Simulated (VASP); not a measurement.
# BePd (Pm-3m) in VASP: a series of runs, part 2 of 2

VASP 6.6.1. The steps go on from the part before.

### 3 Single point, r2SCAN

Input file POSCAR:

```
BePd
1.0
    2.8130000000      0.0000000000      0.0000000000
    0.0000000000      2.8130000000      0.0000000000
    0.0000000000      0.0000000000      2.8130000000
Be Pd
1 1
Direct
    0.0000000000      0.0000000000      0.0000000000
    0.5000000000      0.5000000000      0.5000000000
```

Input file INCAR.step1:

```
SYSTEM = BePd
PREC = Accurate
ENCUT = 520
ISMEAR = -1
SIGMA = 0.03
LREAL = .False.
LASPH = .True.
NELM = 100
NBANDS = 13
GGA = PE
ALGO = Normal
EDIFF = 1E-4
LWAVE = .True.
LCHARG = .False.
```

Input file INCAR.step2:

```
SYSTEM = BePd
PREC = Accurate
ENCUT = 520
EDIFF = 1E-7
ISMEAR = -1
SIGMA = 0.03
LREAL = .False.
LASPH = .True.
NELM = 100
ALGO = Normal
ISIF = 2
LWAVE = .False.
LCHARG = .False.
METAGGA = R2SCAN
LMIXTAU = .True.
NBANDS = 13
ISTART = 1
```

Input file KPOINTS:

```
Automatic mesh
0
Gamma
  14 14 14
  0 0 0
```

Potentials or basis: VASP PAW PBE potentials, release 64 (Be, Pd).

Launch:

```
$ cat potpaw_PBE.64/Be/POTCAR potpaw_PBE.64/Pd/POTCAR > POTCAR
$ cp INCAR.step1 INCAR
$ mpirun -np 1 vasp_std > vasp.out
$ cp INCAR.step2 INCAR
$ mpirun -np 1 vasp_std > vasp.out
```

OUTCAR:

```text
SYSTEM = BePd
   PREC = Accurate
   ENCUT = 520
   EDIFF = 1E-7
   ISMEAR = -1
   LREAL = .False.
   LASPH = .True.
   NELM = 100
   ISIF = 2
   METAGGA = R2SCAN
   ISTART = 1

 ion  position               nearest neighbor table
   1  0.000  0.000  0.000-   2 2.44   2 2.44   2 2.44   2 2.44   2 2.44   2 2.44   2 2.44   2 2.44

   2  0.500  0.500  0.500-   1 2.44   1 2.44   1 2.44   1 2.44   1 2.44   1 2.44   1 2.44   1 2.44

  LATTYP: Found a simple cubic cell.
 ALAT       =     2.8130000000

  Lattice vectors:

 A1 = (   2.8130000000,   0.0000000000,   0.0000000000)
 A2 = (   0.0000000000,   2.8130000000,   0.0000000000)
 A3 = (   0.0000000000,   0.0000000000,   2.8130000000)

Analysis of symmetry for initial positions (statically):
=====================================================================
 Subroutine PRICEL returns:
 Original cell was already a primitive cell.

 Routine SETGRP: Setting up the symmetry group for a
 simple cubic supercell.

 Subroutine GETGRP returns: Found 48 space group operations
 (whereof 48 operations were pure point group operations)
 out of a pool of 48 trial point group operations.

The static configuration has the point symmetry O_h .

Analysis of symmetry for dynamics (positions and initial velocities):
=====================================================================
 Subroutine PRICEL returns:
 Original cell was already a primitive cell.

 Routine SETGRP: Setting up the symmetry group for a
 simple cubic supercell.

 Subroutine GETGRP returns: Found 48 space group operations
 (whereof 48 operations were pure point group operations)
 out of a pool of 48 trial point group operations.

The dynamic configuration has the point symmetry O_h .

 Subroutine INISYM returns: Found 48 space group operations
 (whereof 48 operations are pure point group operations),
 and found     1 'primitive' translations

----------------------------------------------------------------------------------------

                                     Primitive cell

  volume of cell :      22.2592

  direct lattice vectors                    reciprocal lattice vectors
     2.813000000  0.000000000  0.000000000     0.355492357  0.000000000  0.000000000
     0.000000000  2.813000000  0.000000000     0.000000000  0.355492357  0.000000000
     0.000000000  0.000000000  2.813000000     0.000000000  0.000000000  0.355492357

  length of vectors
     2.813000000  2.813000000  2.813000000     0.355492357  0.355492357  0.355492357

  position of ions in fractional coordinates (direct lattice)
     0.000000000  0.000000000  0.000000000
     0.500000000  0.500000000  0.500000000

  ion indices of the primitive-cell ions
   primitive index   ion index
                 1           1
                 2           2

----------------------------------------------------------------------------------------

 KPOINTS: Automatic mesh

Automatic generation of k-mesh.
 Grid dimensions read from file:
 generate k-points for:   14   14   14

 Generating k-lattice:

[... 23 lines left out ...]
  0.357143  0.000000  0.000000      6.000000
[... 16 lines left out ...]
  0.285714  0.214286  0.000000     24.000000
  0.357143  0.214286  0.000000     24.000000
 [... further k-points ...]
   k-points           NKPTS =    120   k-points in BZ     NKDIM =    120   number of bands    NBANDS=     13
   number of dos      NEDOS =    301   number of ions     NIONS =      2
   total plane-waves  NPLWV =  13824
   dimension x,y,z NGX =    24 NGY =   24 NGZ =   24
   dimension x,y,z NGXF=    48 NGYF=   48 NGZF=   48
   ions per type =               1   1
   NGX,Y,Z   is equivalent  to a cutoff of  14.18, 14.18, 14.18 a.u.
   NGXF,Y,Z  is equivalent  to a cutoff of  28.37, 28.37, 28.37 a.u.
 SYSTEM =  BePd
   PREC   = accura    normal or accurate (medium, high low for compatibility)
   ISTART =      1    job   : 0-new  1-cont  2-samecut
   ICHARG =      0    charge: 1-file 2-atom 10-const
   ISPIN  =      1    spin polarized calculation?
   LNONCOLLINEAR =      F non collinear calculations
   LSORBIT =      F    spin-orbit coupling
   LASPH  =      T    aspherical Exc in radial PAW
   ENCUT  =  520.0 eV  38.22 Ry    6.18 a.u.   5.23  5.23  5.23*2*pi/ulx,y,z
   NELM   =    100;   NELMIN=  2; NELMDL=  0     # of ELM steps
   EDIFF  = 0.1E-06   stopping-criterion for ELM
   LREAL  =      F    real-space projection
   EDIFFG = 0.1E-05   stopping-criterion for IOM
   NSW    =      0    number of steps for IOM
   IBRION =     -1    ionic relax: 0-MD 1-quasi-New 2-CG
   NFREE  =      0    steps in history (QN), initial steepest desc. (CG)
   ISIF   =      2    stress and relaxation
   ISYM   =      2    0-nonsym 1-usesym 2-fastsym
   POTIM  = 0.5000    time-step for ionic-motion
   TEBEG  =    0.0;   TEEND  =   0.0 temperature during run
   PSTRESS=    0.0 pullay stress
   NELECT =      12.0000    total number of electrons
   NUPDOWN=      -1.0000    fix difference up-down
   EMIN   =  10.00;   EMAX   =-10.00  energy-range for DOS
   EFERMI =   0.00;   METHOD = LEGACY
   ISMEAR =    -1;   SIGMA  =   0.03  broadening in eV -4-tet -1-fermi 0-gaus
   EFERMI_NEDOS =   21; number of points for ismear=-14 and -15
   IALGO  =     38    algorithm
   IMIX   =      4    mixing-type and parameters
     AMIX     =   0.40;   BMIX     =  1.00
     AMIX_MAG =   1.60;   BMIX_MAG =  1.00
  volume/ion in A,a.u.               =      11.13        75.11
  Fermi-wavevector in a.u.,A,eV,Ry     =   1.332393  2.517857 24.154012  1.775270
  Thomas-Fermi vector in A             =   2.461331
   LORBIT       =      0    0 simple, 1 ext, 2 COOP (PROOUT), +10 PAW based schemes
   METAGGA = R2SCAN    functional components
   LHFCALC =     F    Hartree Fock is set to
   AEXX    =    0.0000 exact exchange contribution
   IVDW    =     0    specifies the selected vdW correction
   LEPSILON=     F    determine dielectric tensor
   LRPA    =     F    only Hartree local field effects (RPA)
 non-spin polarized calculation
  energy-cutoff  :      520.00
  volume of cell :       22.26
 maximum number of plane-waves:       624
 NGX is ok and might be reduce to    24
   NGX = 11   NGY = 11   NGZ = 11

 number of electron      12.0000003 magnetization

 Free energy of the ion-electron system (eV)
  ---------------------------------------------------
  ext. energy  EPLUGINS =         0.00000000
  ---------------------------------------------------
  free energy    TOTEN  =       -28.46037802 eV

  energy without entropy =      -28.45749453  energy(sigma->0) =      -28.45893628

 E-fermi :   9.8309     XC(G=0): -13.4562

 val. band max:        9.8191966830   @ k =   0.5000   0.0000   0.0000
 cond. band min:       9.8437933968   @ k =   0.4286   0.3571   0.2857
 fundamental gap:      0.0245967138
 Fermi energy:         9.8308680986

 k-point     1 :       0.0000    0.0000    0.0000
  band No.  band energies     occupation
      1      -0.4218      2.00000
      2       3.9951      2.00000
      3       3.9951      2.00000
      4       7.3535      2.00000
      5       7.3535      2.00000
      6       7.3535      2.00000
      7      15.7158      0.00000
      8      15.7158      0.00000
      9      15.7158      0.00000
     10      24.5977      0.00000
     11      24.5977      0.00000
     12      27.8262      0.00000
     13      30.7962      0.00000
[... 354 lines left out ...]
  band No.  band energies     occupation
      1       2.4486      2.00000
      2       4.2135      2.00000
      3       5.0941      2.00000
      4       6.1772      2.00000
      5       6.2198      2.00000
      6       6.9458      2.00000
      7      11.0214      0.00000
      8      16.6227      0.00000
      9      19.7020      0.00000
     10      21.4749      0.00000
     11      25.6720      0.00000
     12      28.3610      0.00000
     13      28.7709      0.00000

 [... further k-points ...]

------------------------ aborting loop because EDIFF is reached ----------------------------------------

  FORCE on cell =-STRESS in cart. coord.  units (eV):
  Direction    XX          YY          ZZ          XY          YZ          ZX
  --------------------------------------------------------------------------------------
  -------------------------------------------------------------------------------------
  Total        0.0482466      0.0482466      0.0482466     -0.0000000     -0.0000000     -0.0000000
  in kB        3.4727084      3.4727084      3.4727084     -0.0000000     -0.0000000     -0.0000000
  external PRESSURE =       3.4727084 kB  Pullay stress =       0.0000000 kB

 VOLUME and BASIS-vectors are now :
 -----------------------------------------------------------------------------
  energy-cutoff  :      520.00
  volume of cell :       22.26
      direct lattice vectors                 reciprocal lattice vectors
     2.813000000  0.000000000  0.000000000     0.355492357  0.000000000  0.000000000
     0.000000000  2.813000000  0.000000000     0.000000000  0.355492357  0.000000000
     0.000000000  0.000000000  2.813000000     0.000000000  0.000000000  0.355492357

 POSITION                                       TOTAL-FORCE (eV/Angst)
 -----------------------------------------------------------------------------------
      0.00000      0.00000      0.00000         0.000000      0.000000      0.000000
      1.40650      1.40650      1.40650         0.000000      0.000000      0.000000
 -----------------------------------------------------------------------------------
    total drift:                                0.000000     -0.000000     -0.000000

  FREE ENERGIE OF THE ION-ELECTRON SYSTEM (eV)
  ---------------------------------------------------
  free  energy   TOTEN  =       -28.4603780220 eV

  energy  without entropy=      -28.4574945344  energy(sigma->0) =      -28.45893628
```

It took 42 s on 1 thread of Intel Xeon 6975P-C (Granite Rapids), shared host; peak memory 0.17 GiB.

What came out:

* Free energy: -28.4604 eV
* Pressure: 0.3 GPa
* Band gap on the k mesh: none (metal or under the smearing width)

Levels at points of the mesh, in eV from the Fermi level:
| k point | band 4 | band 5 | band 6 | band 7 | band 8 | band 9 |
| --- | --- | --- | --- | --- | --- | --- |
| (0.00, 0.00, 0.00) | -2.48 | -2.48 | -2.48 | 5.88 | 5.88 | 5.88 |
| (0.50, 0.00, 0.00) | -4.08 | -4.08 | -2.33 | -0.01 | 11.08 | 11.08 |
| (0.50, 0.50, 0.00) | -3.53 | -1.95 | -1.95 | -1.37 | 5.81 | 6.31 |
| (0.50, 0.50, 0.50) | -1.29 | -1.29 | 5.14 | 5.93 | 5.93 | 5.93 |

Caveat: the PAW data sets were made with another functional, which shifts forces and pressure a little.

### 4 Single point, PBE

Input file INCAR:

```
SYSTEM = BePd
PREC = Accurate
ENCUT = 520
EDIFF = 1E-6
ISMEAR = -1
SIGMA = 0.03
LREAL = .False.
LASPH = .True.
NELM = 100
ALGO = Fast
ISIF = 2
LWAVE = .False.
LCHARG = .False.
GGA = PE
NBANDS = 13
```

Input file KPOINTS:

```
regular mesh
0
Gamma
  14 14 14
  0 0 0
```

POSCAR is that of step 3.

Launch:

```
$ cat potpaw_PBE.64/Be/POTCAR potpaw_PBE.64/Pd/POTCAR > POTCAR
$ mpirun -np 1 vasp_std > vasp.out
```

It took 16 s on 1 thread of Intel Xeon Platinum 8488C (Sapphire Rapids), shared host; peak memory 0.16 GiB.

It converged, with:

| Quantity | Value |
| --- | --- |
| Free energy | -10.1404 eV |
| Pressure | 3.0 GPa |
| Band gap on the k mesh | none (metal or under the smearing width) |

Levels at points of the mesh, in eV from the Fermi level:
```
           k point  band 3  band 4  band 5  band 6  band 7  band 8  band 9  band 10
(0.00, 0.00, 0.00)   -5.58   -2.33   -2.33   -2.33    5.37    5.37    5.37    14.26
(0.50, 0.00, 0.00)   -4.70   -3.88   -3.88   -2.19   -0.02   10.17   10.17    11.40
(0.50, 0.50, 0.00)   -3.34   -3.34   -1.84   -1.84   -1.29    5.51    5.99     8.76
(0.50, 0.50, 0.50)   -6.39   -1.22   -1.22    4.70    5.65    5.65    5.65     6.69
```

### 5 Single point, PBE (volume scaled by 0.95)

Input file INCAR:

```
PREC = Accurate ; ENCUT = 520
EDIFF = 1E-7 ; ISMEAR = -1
SIGMA = 0.03 ; LREAL = F
LASPH = T ; NELM = 100
ALGO = Normal ; ISIF = 2
LWAVE = F ; LCHARG = T
GGA = PE ; LELF = T
LVHAR = T ; NBANDS = 13
```

Input file KPOINTS:

```
Automatic mesh
0
Gamma
  14 14 14
```

Input file POSCAR:

```
BePd
1.0
    2.7653128214      0.0000000000      0.0000000000
    0.0000000000      2.7653128214      0.0000000000
    0.0000000000      0.0000000000      2.7653128214
Be Pd
1 1
Direct
    0.0000000000      0.0000000000      0.0000000000
    0.5000000000      0.5000000000      0.5000000000
```

Launch:

```
$ cat potpaw_PBE.64/Be/POTCAR potpaw_PBE.64/Pd/POTCAR > POTCAR
$ mpirun -np 1 vasp_std > vasp.out
```

Run time: 17 s. Hardware: 1 thread of Intel Xeon Platinum 8488C (Sapphire Rapids), shared host; peak memory 0.16 GiB.

It converged, with:

```
Free energy            : -10.0834 eV
Pressure               : 13.8 GPa
Band gap on the k mesh : none (metal or under the smearing width)
```

Levels at points of the mesh, in eV from the Fermi level:
```tsv
k point	band 4	band 5	band 6	band 7	band 8	band 9
(0.00, 0.00, 0.00)	-2.47	-2.47	-2.47	5.43	5.43	5.43
(0.50, 0.00, 0.00)	-4.14	-4.14	-2.31	0.01	10.51	10.51
(0.50, 0.50, 0.00)	-3.57	-2.05	-2.05	-1.34	5.83	6.39
(0.50, 0.50, 0.50)	-1.26	-1.26	4.89	5.76	5.76	5.76
```

### 6 Summary

| level | potentials or basis | cell | gap on the mesh (eV) | pressure (GPa) |
| --- | --- | --- | --- | --- |
| LDA | VASP PAW LDA potentials, release 64 (Be, Pd) | functional lda, volume scaled by 1.04 | none | -13.6 |
| r2SCAN | VASP PAW PBE potentials, release 64 (Be, Pd) | as given | none | 0.3 |
| PBE | VASP PAW PBE potentials, release 64 (Be, Pd) | as given | none | 3.0 |
| PBE | VASP PAW PBE potentials, release 64 (Be, Pd) | volume scaled by 0.95 | none | 13.8 |

Alike in all rows: task single point; no spin polarisation; k mesh 14 × 14 × 14; cutoff (eV) 520; smearing fermi-dirac 0.03 eV.

Caveats: the PAW data sets were made with another functional, which shifts forces and pressure a little (some runs).

Absolute energies hang on the potentials; compare differences alone.
